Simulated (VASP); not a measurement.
# YGe2Ru2 (I4/mmm) in VASP: a series of runs

The runs below take YGe2Ru2 through single point, with PBEsol.

All numbers are computed with VASP 6.6.1; they aren't measurements. Logs are shortened: lines on timing, memory, paths and dates and some standing lists are left out, and cuts for length are marked.

## Step 1: The cell of the first run

It takes space group I4/mmm (No. 139, tetragonal). Conventional cell: a = 4.111 Å, b = 4.111 Å, c = 9.631 Å, α = 90.00°, β = 90.00°, γ = 90.00°. Y (site symmetry 4/mmm) has 10 Ge at 3.15 to 3.60 Å and 8 Ru at 3.17 Å and 4 Y at 4.11 Å within 4.2 Å. Ge (site symmetry 4mm) has 4 Ru at 2.38 Å and 1 Ge at 2.43 Å and 4 Y at 3.15 Å within 3.2 Å. Within 3.2 Å of Ru (site symmetry -4m2) lie 4 Ge at 2.38 Å and 4 Ru at 2.91 Å and 4 Y at 3.17 Å.

## Step 2: Single point, PBEsol (16.28 Å³/atom)

INCAR reads:

```
SYSTEM = YGe2Ru2
ALGO     = Normal         ! electronic algorithm
EDIFF    = 1E-6           ! SCF threshold, eV
ENCUT    = 500            ! plane-wave cutoff, eV
GGA      = PS             ! functional
GGA_COMPAT= .False.      
ISIF     = 2              ! what is computed and relaxed
ISMEAR   = 0              ! smearing method
LASPH    = .True.         ! aspherical terms in the spheres
LCHARG   = .True.         ! write CHGCAR
LELF     = .True.         ! ELF
LREAL    = .False.        ! projectors in reciprocal space
LVHAR    = .True.       
LWAVE    = .False.        ! write WAVECAR
NBANDS   = 42             ! bands
NELM     = 120            ! most SCF steps
PREC     = Accurate       ! precision mode
SIGMA    = 0.1            ! smearing width, eV
```

KPOINTS reads:

```
k-points
0
Gamma
  12 12 12
  0 0 0
```

POSCAR reads:

```
YGe2Ru2
1.0
   -2.0554767534      2.0554767534      4.8154986184
    2.0554767534     -2.0554767534      4.8154986184
    2.0554767534      2.0554767534     -4.8154986184
Y Ge Ru
1 2 2
Direct
    0.0000000000      0.0000000000      0.0000000000
    0.3740541904      0.3740541904      0.0000000000
    0.6259458096      0.6259458096      0.0000000000
    0.7500000000      0.2500000000      0.5000000000
    0.2500000000      0.7500000000      0.5000000000
```

Potentials or basis: VASP PAW PBE potentials, release 64 (Y_sv, Ge_d, Ru_pv).

Run with:

```console
> cat potpaw_PBE.64/Y_sv/POTCAR potpaw_PBE.64/Ge_d/POTCAR potpaw_PBE.64/Ru_pv/POTCAR > POTCAR
> mpirun -np 1 vasp_std > vasp.out
```

OUTCAR:

```text
SYSTEM = YGe2Ru2
   EDIFF = 1E-6
   ENCUT = 500
   GGA = PS
   ISIF = 2
   ISMEAR = 0
   LASPH = .True.
   LREAL = .False.
   NELM = 120
   PREC = Accurate

 ion  position               nearest neighbor table
   1  0.000  0.000  0.000-   3 3.15   3 3.15   3 3.15   2 3.15   3 3.15   2 3.15   2 3.15   2 3.15
                             5 3.17   4 3.17   5 3.17   4 3.17   4 3.17   4 3.17   5 3.17   5 3.17
   2  0.374  0.374  0.000-   4 2.38   5 2.38   5 2.38   4 2.38   3 2.43   1 3.15   1 3.15   1 3.15
                             1 3.15   1 3.60
   3  0.626  0.626  0.000-   5 2.38   4 2.38   4 2.38   5 2.38   2 2.43   1 3.15   1 3.15   1 3.15
                             1 3.15   1 3.60
   4  0.750  0.250  0.500-   2 2.38   3 2.38   2 2.38   3 2.38   5 2.91   5 2.91   5 2.91   5 2.91
                             1 3.17   1 3.17   1 3.17   1 3.17
   5  0.250  0.750  0.500-   2 2.38   3 2.38   2 2.38   3 2.38   4 2.91   4 2.91   4 2.91   4 2.91
                             1 3.17   1 3.17   1 3.17   1 3.17

  LATTYP: Found a body centered tetragonal cell.
 ALAT       =     4.1109535068
 C/A-ratio  =     2.3427648162

  Lattice vectors:

 A1 = (  -2.0554767534,   2.0554767534,   4.8154986184)
 A2 = (   2.0554767534,  -2.0554767534,   4.8154986184)
 A3 = (   2.0554767534,   2.0554767534,  -4.8154986184)

Analysis of symmetry for initial positions (statically):
=====================================================================
 Subroutine PRICEL returns:
 Original cell was already a primitive cell.

 Routine SETGRP: Setting up the symmetry group for a
 body centered tetragonal supercell.

 Subroutine GETGRP returns: Found 16 space group operations
 (whereof 16 operations were pure point group operations)
 out of a pool of 16 trial point group operations.

The static configuration has the point symmetry D_4h.

Analysis of symmetry for dynamics (positions and initial velocities):
=====================================================================
 Subroutine PRICEL returns:
 Original cell was already a primitive cell.

 Routine SETGRP: Setting up the symmetry group for a
 body centered tetragonal supercell.

 Subroutine GETGRP returns: Found 16 space group operations
 (whereof 16 operations were pure point group operations)
 out of a pool of 16 trial point group operations.

The dynamic configuration has the point symmetry D_4h.

 Subroutine INISYM returns: Found 16 space group operations
 (whereof 16 operations are pure point group operations),
 and found     1 'primitive' translations

----------------------------------------------------------------------------------------

                                     Primitive cell

  volume of cell :      81.3816

  direct lattice vectors                    reciprocal lattice vectors
    -2.055476753  2.055476753  4.815498618     0.000000000  0.243252569  0.103831408
     2.055476753 -2.055476753  4.815498618     0.243252569  0.000000000  0.103831408
     2.055476753  2.055476753 -4.815498618     0.243252569  0.243252569  0.000000000

  length of vectors
     5.624855226  5.624855226  5.624855226     0.264485866  0.264485866  0.344011082

  position of ions in fractional coordinates (direct lattice)
     0.000000000  0.000000000  0.000000000
     0.374054190  0.374054190  0.000000000
     0.625945810  0.625945810  0.000000000
     0.750000000  0.250000000  0.500000000
     0.250000000  0.750000000  0.500000000

  ion indices of the primitive-cell ions
   primitive index   ion index
                 1           1
                 2           2
                 3           3
                 4           4
                 5           5

----------------------------------------------------------------------------------------

 KPOINTS: k-points

Automatic generation of k-mesh.
 Grid dimensions read from file:
 generate k-points for:   12   12   12

 Generating k-lattice:

  Cartesian coordinates                     Fractional coordinates (reciprocal lattice)
     0.000000000  0.020271047  0.008652617     0.083333333  0.000000000  0.000000000
     0.020271047  0.000000000  0.008652617     0.000000000  0.083333333  0.000000000
     0.020271047  0.020271047  0.000000000     0.000000000  0.000000000  0.083333333

  Length of vectors
     0.022040489  0.022040489  0.028667590

  Shift w.r.t. Gamma in fractional coordinates (k-lattice)
     0.000000000  0.000000000  0.000000000

 Subroutine IBZKPT returns following result:
 ===========================================

 Found    163 irreducible k-points:

 Following reciprocal coordinates:
            Coordinates               Weight
  0.000000  0.000000  0.000000      1.000000
  0.083333  0.000000  0.000000      8.000000
  0.166667 -0.000000  0.000000      8.000000
  0.250000 -0.000000  0.000000      8.000000
  0.333333 -0.000000  0.000000      8.000000
  0.416667 -0.000000  0.000000      8.000000
[... 16 lines left out ...]
  0.500000  0.166667  0.000000     16.000000
 -0.416667  0.166667 -0.000000     16.000000
 [... further k-points ...]
   k-points           NKPTS =    163   k-points in BZ     NKDIM =    163   number of bands    NBANDS=     42
   number of dos      NEDOS =    301   number of ions     NIONS =      5
   total plane-waves  NPLWV =  74088
   dimension x,y,z NGX =    42 NGY =   42 NGZ =   42
   dimension x,y,z NGXF=    84 NGYF=   84 NGZF=   84
   ions per type =               1   2   2
   NGX,Y,Z   is equivalent  to a cutoff of  12.41, 12.41, 12.41 a.u.
   NGXF,Y,Z  is equivalent  to a cutoff of  24.83, 24.83, 24.83 a.u.
 SYSTEM =  YGe2Ru2
   PREC   = accura    normal or accurate (medium, high low for compatibility)
   ISTART =      0    job   : 0-new  1-cont  2-samecut
   ICHARG =      2    charge: 1-file 2-atom 10-const
   ISPIN  =      1    spin polarized calculation?
   LNONCOLLINEAR =      F non collinear calculations
   LSORBIT =      F    spin-orbit coupling
   LASPH  =      T    aspherical Exc in radial PAW
   ENCUT  =  500.0 eV  36.75 Ry    6.06 a.u.  10.26 10.26 10.26*2*pi/ulx,y,z
   NELM   =    120;   NELMIN=  2; NELMDL= -5     # of ELM steps
   EDIFF  = 0.1E-05   stopping-criterion for ELM
   LREAL  =      F    real-space projection
   EDIFFG = 0.1E-04   stopping-criterion for IOM
   NSW    =      0    number of steps for IOM
   IBRION =     -1    ionic relax: 0-MD 1-quasi-New 2-CG
   NFREE  =      0    steps in history (QN), initial steepest desc. (CG)
   ISIF   =      2    stress and relaxation
   ISYM   =      2    0-nonsym 1-usesym 2-fastsym
   POTIM  = 0.5000    time-step for ionic-motion
   TEBEG  =    0.0;   TEEND  =   0.0 temperature during run
   PSTRESS=    0.0 pullay stress
   NELECT =      67.0000    total number of electrons
   NUPDOWN=      -1.0000    fix difference up-down
   EMIN   =  10.00;   EMAX   =-10.00  energy-range for DOS
   EFERMI =   0.00;   METHOD = LEGACY
   ISMEAR =     0;   SIGMA  =   0.10  broadening in eV -4-tet -1-fermi 0-gaus
   EFERMI_NEDOS =   21; number of points for ismear=-14 and -15
   IALGO  =     38    algorithm
   IMIX   =      4    mixing-type and parameters
     AMIX     =   0.40;   BMIX     =  1.00
     AMIX_MAG =   1.60;   BMIX_MAG =  1.00
  volume/ion in A,a.u.               =      16.28       109.84
  Fermi-wavevector in a.u.,A,eV,Ry     =   1.534350  2.899500 32.031223  2.354228
  Thomas-Fermi vector in A             =   2.641290
   LORBIT       =      0    0 simple, 1 ext, 2 COOP (PROOUT), +10 PAW based schemes
   GGA     = PS    functional components
   LHFCALC =     F    Hartree Fock is set to
   AEXX    =    0.0000 exact exchange contribution
   IVDW    =     0    specifies the selected vdW correction
   LEPSILON=     F    determine dielectric tensor
   LRPA    =     F    only Hartree local field effects (RPA)
 non-spin polarized calculation
 Gauss-broadening in eV      SIGMA  =   0.10
  energy-cutoff  :      500.00
  volume of cell :       81.38
 maximum number of plane-waves:      2094
 NGX is ok and might be reduce to    42
   NGX = 21   NGY = 21   NGZ = 21

 number of electron      67.0000008 magnetization

 Free energy of the ion-electron system (eV)
  ---------------------------------------------------
  ext. energy  EPLUGINS =         0.00000000
  ---------------------------------------------------
  free energy    TOTEN  =       -40.18598087 eV

  energy without entropy =      -40.17180386  energy(sigma->0) =      -40.17889237

 E-fermi :   8.5497     XC(G=0): -12.5539

 val. band max:        8.5490615442   @ k =  -0.4167   0.2500   0.0833
 cond. band min:       8.5522412655   @ k =  -0.0833   0.0833   0.0000
 fundamental gap:      0.0031797213
 Fermi energy:         8.5496631213

 k-point     1 :       0.0000    0.0000    0.0000
  band No.  band energies     occupation
      1     -33.6949      2.00000
      2     -33.6949      2.00000
      3     -33.6717      2.00000
      4     -33.4730      2.00000
      5     -33.4451      2.00000
      6     -33.4451      2.00000
[... 34 lines left out ...]
     41      13.0345      0.00000
     42      14.9409      0.00000

 k-point     2 :       0.0833    0.0000    0.0000
  band No.  band energies     occupation
      1     -33.6912      2.00000
      2     -33.6907      2.00000
      3     -33.6729      2.00000
      4     -33.4709      2.00000
      5     -33.4495      2.00000
      6     -33.4492      2.00000
[... 34 lines left out ...]
     41      13.2094      0.00000
     42      14.4758      0.00000

 k-point     3 :       0.1667   -0.0000    0.0000
  band No.  band energies     occupation
      1     -33.6839      2.00000
      2     -33.6784      2.00000
      3     -33.6724      2.00000
      4     -33.4667      2.00000
      5     -33.4621      2.00000
      6     -33.4598      2.00000
[... 897 lines left out ...]
      4     -33.4966      2.00000
      5     -33.4955      2.00000
      6     -33.4409      2.00000
[... 34 lines left out ...]
     41      13.9064      0.00000
     42      14.2282      0.00000

 k-point    24 :      -0.4167    0.1667   -0.0000
  band No.  band energies     occupation
      1     -33.7064      2.00000
      2     -33.6700      2.00000
      3     -33.5967      2.00000
      4     -33.5271      2.00000
      5     -33.4701      2.00000
      6     -33.4457      2.00000
[... 34 lines left out ...]
     41      13.9381      0.00000
     42      14.3550      0.00000

 [... further k-points ...]

------------------------ aborting loop because EDIFF is reached ----------------------------------------

  FORCE on cell =-STRESS in cart. coord.  units (eV):
  Direction    XX          YY          ZZ          XY          YZ          ZX
  --------------------------------------------------------------------------------------
  -------------------------------------------------------------------------------------
  Total        5.5004588      5.5004588      5.4518175      0.0000000     -0.0000000      0.0000000
  in kB      108.2886906    108.2886906    107.3310798      0.0000000     -0.0000000      0.0000000
  external PRESSURE =     107.9694870 kB  Pullay stress =       0.0000000 kB

 VOLUME and BASIS-vectors are now :
 -----------------------------------------------------------------------------
  energy-cutoff  :      500.00
  volume of cell :       81.38
      direct lattice vectors                 reciprocal lattice vectors
    -2.055476753  2.055476753  4.815498618     0.000000000  0.243252569  0.103831408
     2.055476753 -2.055476753  4.815498618     0.243252569  0.000000000  0.103831408
     2.055476753  2.055476753 -4.815498618     0.243252569  0.243252569  0.000000000

 POSITION                                       TOTAL-FORCE (eV/Angst)
 -----------------------------------------------------------------------------------
      0.00000      0.00000      0.00000         0.000000      0.000000     -0.000000
      0.00000      0.00000      3.60251         0.000000      0.000000      0.025794
      0.00000      0.00000      6.02848        -0.000000     -0.000000     -0.025794
      0.00000      2.05548      2.40775         0.000000      0.000000     -0.000000
      2.05548      0.00000      2.40775         0.000000      0.000000     -0.000000
 -----------------------------------------------------------------------------------
    total drift:                               -0.000000      0.000000      0.000000

  FREE ENERGIE OF THE ION-ELECTRON SYSTEM (eV)
  ---------------------------------------------------
  free  energy   TOTEN  =       -40.1859808729 eV

  energy  without entropy=      -40.1718038637  energy(sigma->0) =      -40.17889237
```

It took 18 min on 1 thread of Oxide Virtual Turin-like, shared host; peak memory 0.61 GiB.

Results:

| Item | Value |
| --- | --- |
| Free energy | -40.1860 eV |
| Pressure | 10.8 GPa |
| Largest force | 0.026 eV/Å |
| Band gap on the k mesh | zero (an odd number of electrons rules out a gap without spin polarisation) |

Forces in eV/Å, atoms in the order of the input:
```
Y    0.000  0.000  0.000
Ge   0.000  0.000  0.026
Ge   0.000  0.000 -0.026
Ru   0.000  0.000  0.000
Ru   0.000  0.000  0.000
```

Caveat: the cell stands under pressure; the PAW data sets were made with another functional, which shifts forces and pressure a little.

## Step 3: Single point, PBEsol (16.80 Å³/atom)

This run uses another cell than the first one, of 16.80 Å³/atom.

INCAR reads:

```
PREC = Accurate
ENCUT = 500
EDIFF = 1E-6
ISMEAR = 0
SIGMA = 0.1
LREAL = F
LASPH = T
NELM = 120
ALGO = Normal
ISIF = 2
LWAVE = F
LCHARG = F
GGA = PS
NBANDS = 42
GGA_COMPAT = F
```

KPOINTS reads:

```
Automatic mesh
0
Gamma
  12 12 12
```

POSCAR reads:

```
YGe2Ru2
1.0
   -2.0792878905      2.0792878905      4.8560263378
    2.0792878905     -2.0792878905      4.8560263378
    2.0792878905      2.0792878905     -4.8560263378
Y Ge Ru
1 2 2
Direct
    0.0000000000      0.0000000000      0.0000000000
    0.3724003964      0.3724003964      0.0000000000
    0.6275996036      0.6275996036      0.0000000000
    0.7500000000      0.2500000000      0.5000000000
    0.2500000000      0.7500000000      0.5000000000
```

Potentials or basis: VASP PAW PBE potentials, release 64 (Y_sv, Ge_d, Ru_pv).

Run with:

```console
> cat potpaw_PBE.64/Y_sv/POTCAR potpaw_PBE.64/Ge_d/POTCAR potpaw_PBE.64/Ru_pv/POTCAR > POTCAR
> mpirun -np 1 vasp_std > vasp.out
```

OUTCAR:

```text
PREC = Accurate
   ENCUT = 500
   EDIFF = 1E-6
   ISMEAR = 0
   LREAL = F
   LASPH = T
   NELM = 120
   ISIF = 2
   GGA = PS

 ion  position               nearest neighbor table
   1  0.000  0.000  0.000-   3 3.19   3 3.19   3 3.19   2 3.19   3 3.19   2 3.19   2 3.19   2 3.19
                             5 3.20   4 3.20   5 3.20   4 3.20   4 3.20   4 3.20   5 3.20   5 3.20
   2  0.372  0.372  0.000-   4 2.40   5 2.40   5 2.40   4 2.40   3 2.48   1 3.19   1 3.19   1 3.19
                             1 3.19   1 3.62
[... 1292 lines left out ...]
  -------------------------------------------------------------------------------------
  Total        2.6236341      2.6236341      2.5828584      0.0000000     -0.0000000     -0.0000000
  in kB       50.0545514     50.0545514     49.2766187      0.0000000     -0.0000000     -0.0000000
  external PRESSURE =      49.7952405 kB  Pullay stress =       0.0000000 kB

 VOLUME and BASIS-vectors are now :
 -----------------------------------------------------------------------------
  energy-cutoff  :      500.00
  volume of cell :       83.98
      direct lattice vectors                 reciprocal lattice vectors
    -2.079287890  2.079287890  4.856026338     0.000000000  0.240466942  0.102964845
     2.079287890 -2.079287890  4.856026338     0.240466942  0.000000000  0.102964845
     2.079287890  2.079287890 -4.856026338     0.240466942  0.240466942  0.000000000

 POSITION                                       TOTAL-FORCE (eV/Angst)
 -----------------------------------------------------------------------------------
      0.00000      0.00000      0.00000        -0.000000     -0.000000      0.000000
      0.00000      0.00000      3.61677        -0.000000     -0.000000      0.022375
      0.00000      0.00000      6.09528         0.000000      0.000000     -0.022375
      0.00000      2.07929      2.42801        -0.000000     -0.000000     -0.000000
      2.07929      0.00000      2.42801        -0.000000     -0.000000     -0.000000
 -----------------------------------------------------------------------------------
    total drift:                               -0.000000     -0.000000      0.000000

  FREE ENERGIE OF THE ION-ELECTRON SYSTEM (eV)
  ---------------------------------------------------
  free  energy   TOTEN  =       -40.3127847621 eV

  energy  without entropy=      -40.2980986386  energy(sigma->0) =      -40.30544170
```

OSZICAR:

```text
N       E                     dE             d eps       ncg     rms          rms(c)
DAV:   1     0.748963628235E+03    0.74896E+03   -0.33818E+04 17976   0.356E+03
DAV:   2     0.613639542538E+02   -0.68760E+03   -0.66406E+03 13724   0.843E+02
DAV:   3    -0.365258049319E+02   -0.97890E+02   -0.94873E+02 14908   0.203E+02
DAV:   4    -0.422535868287E+02   -0.57278E+01   -0.56605E+01 19284   0.516E+01
DAV:   5    -0.425038134719E+02   -0.25023E+00   -0.24991E+00 19638   0.913E+00    0.323E+01
DAV:   6    -0.406837567517E+02    0.18201E+01   -0.40507E+00 16406   0.115E+01    0.184E+01
DAV:   7    -0.405593171419E+02    0.12444E+00   -0.27170E+00 19382   0.895E+00    0.136E+01
DAV:   8    -0.403268703124E+02    0.23245E+00   -0.13234E+00 16246   0.617E+00    0.571E+00
DAV:   9    -0.403136462567E+02    0.13224E-01   -0.14994E-01 18726   0.260E+00    0.175E+00
DAV:  10    -0.403128086191E+02    0.83764E-03   -0.95720E-03 18340   0.891E-01    0.210E-01
DAV:  11    -0.403128250905E+02   -0.16471E-04   -0.94180E-04 17218   0.242E-01    0.160E-01
DAV:  12    -0.403127853466E+02    0.39744E-04   -0.19722E-04 19484   0.132E-01    0.295E-02
DAV:  13    -0.403127844869E+02    0.85971E-06   -0.13464E-05 15516   0.202E-02    0.126E-02
DAV:  14    -0.403127847621E+02   -0.27526E-06   -0.10237E-06 11586   0.598E-03
   1 F= -.40312785E+02 E0= -.40305442E+02  d E =-.146861E-01
```

stdout:

```text
POSCAR found type information on POSCAR Y GeRu
 POSCAR found :  3 types and       5 ions
 scaLAPACK will be used
 -----------------------------------------------------------------------------
|                                                                             |
|                                                                             |
|     You enforced a specific xc type in the INCAR file but a different       |
|     I HOPE YOU KNOW WHAT YOU ARE DOING!                                     |
|                                                                             |
 -----------------------------------------------------------------------------

 LDA part: xc-table for (Slater+PW92), standard interpolation
 POSCAR, INCAR and KPOINTS ok, starting setup
 FFT: planning ... GRIDC
 FFT: planning ... GRID_SOFT
 FFT: planning ... GRID
 WAVECAR not read
 entering main loop
```

Run time: 16 min. Hardware: 1 thread of Oxide Virtual Turin-like, shared host; peak memory 0.62 GiB.

What came out:

```
Free energy            : -40.3128 eV
Pressure               : 5.0 GPa
Largest force          : 0.022 eV/Å
Band gap on the k mesh : zero (an odd number of electrons rules out a gap without spin polarisation)
```

Forces in eV/Å, atoms in the order of the input:
```
Y    0.000  0.000  0.000
Ge   0.000  0.000  0.022
Ge   0.000  0.000 -0.022
Ru   0.000  0.000  0.000
Ru   0.000  0.000  0.000
```

Stress tensor (GPa, compression positive):
```
5.01 0.00 0.00
0.00 5.01 0.00
0.00 0.00 4.93
```

Caveat: the cell stands under pressure; the PAW data sets were made with another functional, which shifts forces and pressure a little.
